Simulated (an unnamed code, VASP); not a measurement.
**One calculation of Si, two programs**

INCAR

```
PREC = Accurate ; ENCUT = 520
EDIFF = 1E-6 ; ISMEAR = 0
SIGMA = 0.05 ; LREAL = False
LASPH = True ; NELM = 100
ALGO = Normal ; ISIF = 2
LWAVE = False ; LCHARG = False
GGA = PE ; NBANDS = 11
```

File KPOINTS:

```
Automatic mesh
0
Gamma
  10 10 10
```

POSCAR

```
Si
1.0
    0.0000000000      2.7001272200      2.6037326783
    2.7001272200      0.0000000000      2.6037326783
    2.7001272200      2.7001272200      0.0000000000
Si
2
Direct
    0.5000000000      0.5000000000      0.5000000000
    0.7500000000      0.7500000000      0.7500000000
```

Input for the unnamed code:

```yaml
crystal:
  lattice:
    - [0.0, 2.70012722, 2.6037326783]
    - [2.70012722, 0.0, 2.6037326783]
    - [2.70012722, 2.70012722, 0.0]
  atoms:
    - { symbol: Si, position: [0.5, 0.5, 0.5] }
    - { symbol: Si, position: [0.75, 0.75, 0.75] }
basis:
  ecutwfc: 420
kpoints:
  mp_grid: { grid: [10, 10, 10] }
hamiltonian:
  xc: pbe
scf:
  occupations: { method: gaussian, width: 0.05 }
output:
  forces: true
  stress: true
  eigenvalues: true
```

Alike in both runs: task single point; functional PBE; k mesh 10 × 10 × 10; occupations gaussian, width 0.05 eV; no spin polarisation.

|  | VASP | unnamed code |
| --- | --- | --- |
| version | VASP 6.6.1 | unnamed code |
| potentials or method | VASP PAW PBE potentials, release 64 (Si), cutoff 520 eV | scalar-relativistic, plane waves, PAW |
| valence electrons in the cell | 8 | 8 |

The unnamed code gave:

```
gap on the k mesh at the Fermi level (eV)                     : 0.09
least direct gap on the mesh (eV)                             : 2.33
pressure (GPa)                                                : 7.8
traceless stress, the component that is largest in VASP (GPa) : 2.15
```

Task: Which values does VASP return?

Result: gap on the k mesh at the Fermi level (eV): 0.09; least direct gap on the mesh (eV): 2.34; pressure (GPa): 7.7; traceless stress, the component that is largest in VASP (GPa): 2.16.

Cost of the runs:

- unnamed code: 2.2 s of wall time on 1 thread of an Arm Neoverse V1, started by `dft run input.yaml --threads 1 --pin off --max-ram 2048MiB --backend cpu --events-out ev --progress --plain --runs-dir out`.

Each run was timed once on a shared host, so it is rough. A time includes anything else that the run computed. The unnamed code was a development build.
